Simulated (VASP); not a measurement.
## Gap, carriers and strain in CSO

Wanted: where the band edges of CSO lie, how heavy the carriers are and how strain moves the gap. The start is a computed cell from the Materials Project.

Calculated with VASP 6.6.1; PBEsol; plane waves and PAW (C, S, O), in the first sound run; inputs show where later runs differ.

## 1. The starting structure

It takes space group Cm (No. 8, monoclinic). The conventional cell has a = 5.201 Å, b = 7.256 Å, c = 4.245 Å, α = 90.00°, β = 102.67°, γ = 90.00°. Nearest to C lie 1 O at 1.18 Å and 1 S at 1.56 Å. S has 1 C at 1.56 Å nearest. O has 1 C at 1.18 Å nearest. Farther neighbours and most contacts between anions are not listed.

Structure file:

```
C S O
1.0
     2.60072   -3.62786    0.00000
     2.60072    3.62786    0.00000
    -0.93099    0.00000    4.14162
C S O
1 1 1
Cartesian
  2.7876 0.0000 1.0286
  0.6916 0.0000 4.1354
  3.6703 0.0000 1.8075
```

## 2. Relaxation of the atoms

The cell is kept as given; the atoms are relaxed first, so that no residual force shifts the band edges.

INCAR reads:

```
SYSTEM = CSO
PREC = Accurate
ENCUT = 520
EDIFF = 1E-06
NELM = 100
ISMEAR = 0
SIGMA = 0.02
LREAL = .FALSE.
ALGO = Normal
GGA = PS
NBANDS = 14
LORBIT = 11
LWAVE = .FALSE.
LCHARG = .FALSE.
KPAR = 4
IBRION = 2
NSW = 40
ISIF = 2
EDIFFG = -0.005
```

POSCAR reads:

```
CSO
1.0
    2.6007160000     -3.6278610000      0.0000000000
    2.6007160000      3.6278610000      0.0000000000
   -0.9309900000      0.0000000000      4.1416230000
C S O
1 1 1
Direct
    0.5803870000      0.5803870000      0.2483450000
    0.3116820000      0.3116820000      0.9985050000
    0.7837420000      0.7837420000      0.4364290000
```

KPOINTS reads:

```
Automatic mesh
0
Gamma
8 8 8
0 0 0
```

PAW data sets: C, S and O (PBE family, release 64).

Started as:

```console
$ mpirun -np 4 vasp_std
```

The log of the run:

```text
[banner, memory and clock lines left out]
running    4 mpi-ranks, on    1 nodes
 distrk:  each k-point on    1 cores,    4 groups
 distr:  one band on    1 cores,    1 groups

 POSCAR found type information on POSCAR C S O
 POSCAR found :  3 types and       3 ions
|                                                                             |
|               ----> ADVICE to this user running VASP <----                  |
|                                                                             |
|     You enforced a specific xc type in the INCAR file but a different       |
|     [... a line on the potential file left out ...]
|     I HOPE YOU KNOW WHAT YOU ARE DOING!                                     |
|                                                                             |

 LDA part: xc-table for (Slater+PW92), standard interpolation
 POSCAR, INCAR and KPOINTS ok, starting setup
 FFT: planning ... GRIDC
 FFT: planning ... GRID_SOFT
 FFT: planning ... GRID
 WAVECAR not read
 entering main loop
       N       E                     dE             d eps       ncg     rms          rms(c)
DAV:   1     0.861330628980E+02    0.86133E+02   -0.70702E+03  4200   0.949E+02
DAV:   2    -0.142610473817E+02   -0.10039E+03   -0.94274E+02  5956   0.203E+02
DAV:   3    -0.216826037194E+02   -0.74216E+01   -0.73727E+01  5082   0.614E+01
DAV:   4    -0.217663447835E+02   -0.83741E-01   -0.83712E-01  5082   0.781E+00
DAV:   5    -0.217678236786E+02   -0.14789E-02   -0.14789E-02  5214   0.987E-01    0.161E+01
DAV:   6    -0.207457454869E+02    0.10221E+01   -0.24394E+00  4458   0.166E+01    0.807E+00
DAV:   7    -0.205960657462E+02    0.14968E+00   -0.33202E-01  5082   0.702E+00    0.524E+00
DAV:   8    -0.205752147435E+02    0.20851E-01   -0.20216E-01  4920   0.293E+00    0.828E-01
DAV:   9    -0.205703854093E+02    0.48293E-02   -0.11483E-02  5298   0.111E+00    0.450E-01
DAV:  10    -0.205705465374E+02   -0.16113E-03   -0.50586E-03  4974   0.473E-01    0.155E-01
DAV:  11    -0.205705085413E+02    0.37996E-04   -0.20453E-04  5040   0.129E-01    0.322E-02
DAV:  12    -0.205705686133E+02   -0.60072E-04   -0.40368E-05  4830   0.524E-02    0.105E-02
DAV:  13    -0.205705799673E+02   -0.11354E-04   -0.10124E-05  5130   0.224E-02    0.416E-03
DAV:  14    -0.205705802803E+02   -0.31301E-06   -0.23268E-07  4020   0.495E-03
   1 F= -.20570580E+02 E0= -.20570580E+02  d E =-.205706E+02
 curvature:   0.00 expect dE= 0.000E+00 dE for cont linesearch  0.000E+00
 trial: gam= 0.00000 g(F)=  0.458E-02 g(S)=  0.000E+00 ort = 0.000E+00 (trialstep = 0.100E+01)
 search vector abs. value=  0.458E-02
 bond charge predicted
       N       E                     dE             d eps       ncg     rms          rms(c)
DAV:   1    -0.205600732775E+02    0.10507E-01   -0.99480E-01  4200   0.836E+00    0.387E-01
DAV:   2    -0.205610400287E+02   -0.96675E-03   -0.25945E-02  4914   0.128E+00    0.190E-01
DAV:   3    -0.205605106537E+02    0.52938E-03   -0.77800E-04  5382   0.265E-01    0.854E-02
DAV:   4    -0.205604483646E+02    0.62289E-04   -0.28291E-04  4842   0.151E-01    0.284E-02
DAV:   5    -0.205604484859E+02   -0.12130E-06   -0.88266E-06  4824   0.246E-02
   2 F= -.20560448E+02 E0= -.20560448E+02  d E =0.101318E-01
[... from here on, the cycles between the ionic steps are left out ...]
   3 F= -.20570948E+02 E0= -.20570948E+02  d E =-.367279E-03
   4 F= -.20569760E+02 E0= -.20569760E+02  d E =0.118771E-02
   5 F= -.20571091E+02 E0= -.20571091E+02  d E =-.143609E-03
   6 F= -.20571091E+02 E0= -.20571091E+02  d E =-.143611E-03
   7 F= -.20571095E+02 E0= -.20571095E+02  d E =-.397392E-05
   8 F= -.20571098E+02 E0= -.20571098E+02  d E =-.636212E-05
   9 F= -.20571098E+02 E0= -.20571098E+02  d E =-.639859E-06
  10 F= -.20571100E+02 E0= -.20571100E+02  d E =-.252463E-05
  11 F= -.20571103E+02 E0= -.20571103E+02  d E =-.506886E-05
  12 F= -.20571102E+02 E0= -.20571102E+02  d E =-.490075E-05
  13 F= -.20571103E+02 E0= -.20571103E+02  d E =-.569669E-05
  14 F= -.20571104E+02 E0= -.20571104E+02  d E =-.985606E-06
  15 F= -.20571107E+02 E0= -.20571107E+02  d E =-.353907E-05
  16 F= -.20571110E+02 E0= -.20571110E+02  d E =-.633064E-05
  17 F= -.20571106E+02 E0= -.20571106E+02  d E =-.280995E-05
  18 F= -.20571110E+02 E0= -.20571110E+02  d E =-.677207E-05
  19 F= -.20571112E+02 E0= -.20571112E+02  d E =-.205657E-05
  20 F= -.20571118E+02 E0= -.20571118E+02  d E =-.840723E-05
  21 F= -.20571130E+02 E0= -.20571130E+02  d E =-.201496E-04
  22 F= -.20571149E+02 E0= -.20571149E+02  d E =-.394060E-04
  23 F= -.20571173E+02 E0= -.20571173E+02  d E =-.627248E-04
  24 F= -.20571178E+02 E0= -.20571178E+02  d E =-.489703E-05
  25 F= -.20571185E+02 E0= -.20571185E+02  d E =-.126339E-04
  26 F= -.20571185E+02 E0= -.20571185E+02  d E =-.126546E-04
  27 F= -.20571185E+02 E0= -.20571185E+02  d E =-.126588E-04
  28 F= -.20571188E+02 E0= -.20571188E+02  d E =-.218593E-05
  29 F= -.20571191E+02 E0= -.20571191E+02  d E =-.556566E-05
  30 F= -.20571190E+02 E0= -.20571190E+02  d E =-.455571E-05
  31 F= -.20571192E+02 E0= -.20571192E+02  d E =-.621757E-05
  32 F= -.20571194E+02 E0= -.20571194E+02  d E =-.250665E-05
  33 F= -.20571194E+02 E0= -.20571194E+02  d E =-.275613E-05
  34 F= -.20571198E+02 E0= -.20571198E+02  d E =-.322793E-05
  35 F= -.20571201E+02 E0= -.20571201E+02  d E =-.668362E-05
  36 F= -.20571203E+02 E0= -.20571203E+02  d E =-.154019E-05
  37 F= -.20571203E+02 E0= -.20571203E+02  d E =-.152202E-05
  38 F= -.20571205E+02 E0= -.20571205E+02  d E =-.229483E-05
 trial-energy change:   -0.000002  1 .order   -0.000002   -0.000004   -0.000001
 step:   0.3029(harm=  0.3029)  dis= 0.00043  next Energy=   -20.571205 (dE=-0.271E-05)
 bond charge predicted
       N       E                     dE             d eps       ncg     rms          rms(c)
DAV:   1    -0.205712048477E+02    0.14297E-06   -0.18651E-04  4200   0.113E-01    0.581E-03
DAV:   2    -0.205712050426E+02   -0.19491E-06   -0.33813E-06  4896   0.156E-02
  39 F= -.20571205E+02 E0= -.20571205E+02  d E =-.247835E-05
 curvature:  -0.88 expect dE=-0.945E-06 dE for cont linesearch -0.321E-07
 trial: gam= 0.00000 g(F)=  0.107E-05 g(S)=  0.000E+00 ort =-0.194E-05 (trialstep = 0.218E+00)
 search vector abs. value=  0.107E-05
 reached required accuracy - stopping structural energy minimisation
```

Wall time 2.3 min (4 MPI ranks of Intel Xeon 6975P-C (Granite Rapids), shared host); peak memory 1.3 GiB; 9.3 min of CPU time.

Lines that name or quote the potential files are left out of all logs, and their timing lines are given in words.

Parts of OUTCAR (step 2):

```text
ion  position               nearest neighbor table
   1  0.580  0.580  0.248-   3 1.18   2 1.56
   2  0.312  0.312  0.999-   1 1.56
   3  0.784  0.784  0.436-   1 1.18

  LATTYP: Found a base centered monoclinic cell.
 ALAT       =     5.2014320000
 B/A-ratio  =     1.3949470069
 C/A-ratio  =     0.8161159368
 COS(beta)  =    -0.2193159575

 Subroutine GETGRP returns: Found  2 space group operations
 (whereof  2 operations were pure point group operations)

The static configuration has the point symmetry C_1h.

 Found    150 irreducible k-points:

   k-points           NKPTS =    150   k-points in BZ     NKDIM =    150   number of bands    NBANDS=     14

   dimension x,y,z NGX =    36 NGY =   36 NGZ =   32
   dimension x,y,z NGXF=    72 NGYF=   72 NGZF=   64

   ENCUT  =  520.0 eV  38.22 Ry    6.18 a.u.   8.30  8.30  7.89*2*pi/ulx,y,z

   NELECT =      16.0000    total number of electrons

 k-points in reciprocal lattice and weights: Automatic mesh
   0.00000000  0.00000000  0.00000000       0.002
   0.12500000  0.00000000  0.00000000       0.008
   0.25000000  0.00000000  0.00000000       0.008
   0.37500000 -0.00000000 -0.00000000       0.008
   0.50000000  0.00000000  0.00000000       0.004
   0.12500000  0.12500000  0.00000000       0.004
   0.25000000  0.12500000 -0.00000000       0.008
   0.37500000  0.12500000  0.00000000       0.008
   0.50000000  0.12500000  0.00000000       0.008
[...]
-0.37500000  0.37500000  0.50000000       0.004
   0.50000000  0.50000000  0.50000000       0.002

 average (electrostatic) potential at core
       1 -58.2142       2 -92.6027       3 -77.9838

 E-fermi :  -2.6848

 k-point     1 :       0.0000    0.0000    0.0000
  band No.  band energies     occupation
    ...
      4      -6.9970      2.00000
      5      -6.9262      2.00000
      6      -6.7417      2.00000
      7      -2.9750      2.00000
      8      -2.8604      2.00000
      9       2.1551      0.00000
     10       2.2041      0.00000
     11       2.8030      0.00000
     12       5.7134      0.00000
     13       8.4509      0.00000
    ...

 k-point     2 :       0.1250    0.0000    0.0000
  band No.  band energies     occupation
    ...
      4      -7.0237      2.00000
      5      -6.9462      2.00000
      6      -6.8097      2.00000
      7      -2.9677      2.00000
      8      -2.8968      2.00000
      9       2.1706      0.00000
     10       2.2514      0.00000
     11       3.0680      0.00000
     12       5.7316      0.00000
     13       8.2685      0.00000
    ...

 k-point     3 :       0.2500    0.0000    0.0000
  band No.  band energies     occupation
    ...
      4      -7.1520      2.00000
      5      -7.0057      2.00000
      6      -6.9138      2.00000
      7      -3.0485      2.00000
      8      -2.8804      2.00000
      9       2.2305      0.00000
     10       2.4068      0.00000
     11       3.7173      0.00000
     12       5.7718      0.00000
     13       7.7757      0.00000
    ...

  Total        0.0221408     -0.1129063     -0.0626610      0.0000000      0.0000000     -0.0238898
  in kB        0.4538989     -2.3146466     -1.2845870      0.0000000      0.0000000     -0.4897549
  external PRESSURE =      -1.0484449 kB  Pullay stress =       0.0000000 kB

  energy-cutoff  :      520.00
  volume of cell :       78.15
      direct lattice vectors                 reciprocal lattice vectors
     2.600716000 -3.627861000  0.000000000     0.192254748 -0.137822259  0.043216693
     2.600716000  3.627861000  0.000000000     0.192254748  0.137822259  0.043216693
    -0.930990000  0.000000000  4.141623000     0.000000000  0.000000000  0.241451238

 POSITION                                       TOTAL-FORCE (eV/Angst)
 -----------------------------------------------------------------------------------
      2.78733      0.00000      1.02882        -0.000716      0.000000      0.000569
      0.70357      0.00000      4.12591         0.003193      0.000000      0.001289
      3.65860      0.00000      1.81678        -0.002477      0.000000     -0.001858
 -----------------------------------------------------------------------------------
    total drift:                               -0.000080      0.000000     -0.000003

  FREE ENERGIE OF THE ION-ELECTRON SYSTEM (eV)
  ---------------------------------------------------
  free  energy   TOTEN  =       -20.5712050426 eV

  energy  without entropy=      -20.5712050426  energy(sigma->0) =      -20.57120504

 reached required accuracy - stopping structural energy minimisation

 total charge
# of ion       s       p       d       tot
------------------------------------------
    1        0.919   1.687   0.000   2.606
    2        1.356   2.396   0.000   3.751
    3        1.601   3.523   0.000   5.124
--------------------------------------------------
tot          3.876   7.606   0.000  11.482

[... 3 further parts left out ...]
```

The gap is read on the k-mesh alone, so it is an upper bound where the band edges lie off the mesh. The PAW data sets were made with PBE, which is usual practice but a small mismatch for other functionals. The run keeps the 2 symmetry operations of its start, so it cannot find a distortion of lower symmetry.

Step by step (22 of 39):

| step | energy less that of the first step (eV) | largest force (eV/Å) |
| --- | --- | --- |
| 1 | 0.0000 | 0.2507 |
| 3 | -0.0004 | 0.1241 |
| 5 | -0.0005 | 0.0098 |
| 6 | -0.0005 | 0.0098 |
| 8 | -0.0005 | 0.0258 |
| 10 | -0.0005 | 0.0215 |
| 12 | -0.0005 | 0.0196 |
| 14 | -0.0005 | 0.0141 |
| 15 | -0.0005 | 0.0108 |
| 17 | -0.0005 | 0.0304 |
| 19 | -0.0005 | 0.0154 |
| 21 | -0.0006 | 0.0146 |
| 23 | -0.0006 | 0.0405 |
| 25 | -0.0006 | 0.0142 |
| 26 | -0.0006 | 0.0237 |
| 28 | -0.0006 | 0.0202 |
| 30 | -0.0006 | 0.0252 |
| 32 | -0.0006 | 0.0121 |
| 34 | -0.0006 | 0.0157 |
| 35 | -0.0006 | 0.0150 |
| 37 | -0.0006 | 0.0152 |
| 39 | -0.0006 | 0.0034 |

The atoms that moved most (Å):

```
atom      dx     dy      dz  length
  S2   0.012  0.000  -0.010   0.015
  O3  -0.012  0.000   0.009   0.015
```

The relaxed structure:

```xyz
3
Lattice="2.6007 -3.6279 0.0000 2.6007 3.6279 0.0000 -0.9310 0.0000 4.1416" Properties=species:S:1:pos:R:3 pbc="T T T"
C     2.7873    0.0000    1.0288
S     0.7036    0.0000    4.1259
O     3.6586    0.0000    1.8168
```

This step gave:

| Item | Value |
| --- | --- |
| SCF cycles | 128 |
| electrons | 16 |
| bands | 14 |
| irreducible k-points | 150 |
| symmetry operations | 2 |
| free energy (TOTEN) | -20.57 eV |
| Fermi energy | -2.685 eV |
| pressure | -0.1048 GPa |
| metallic | no |
| valence top at k | 0.5, 0, 0 |
| conduction bottom at k | -0.125, -0.125, 0.125 |
| least direct gap at k | -0.125, 0, 0.125 |
| gap on the k-mesh | 4.914 eV |
| least direct gap on the k-mesh | 4.984 eV |

The relaxation ends 0.2 meV an atom lower, with a largest force of 0.0034 eV/Å.

(Continued in part 2 of 11.)

[Lines on the potential files, build, host, timing and source positions are cut from VASP's logs without a mark.]

[Logs are printed without paths, hosts, clocks, repeated set-up lines and the standing remarks that a program may print on its own settings, such as how far it seeks lower states.]

[Hosts, paths, dates, database ids (printed as entryN), source tags and the programs' standing remarks are cut or masked in the printed files.]

[In band tables of VASP the shares of atoms and orbitals are scaled to a sum of 1 inside the atoms' spheres.]
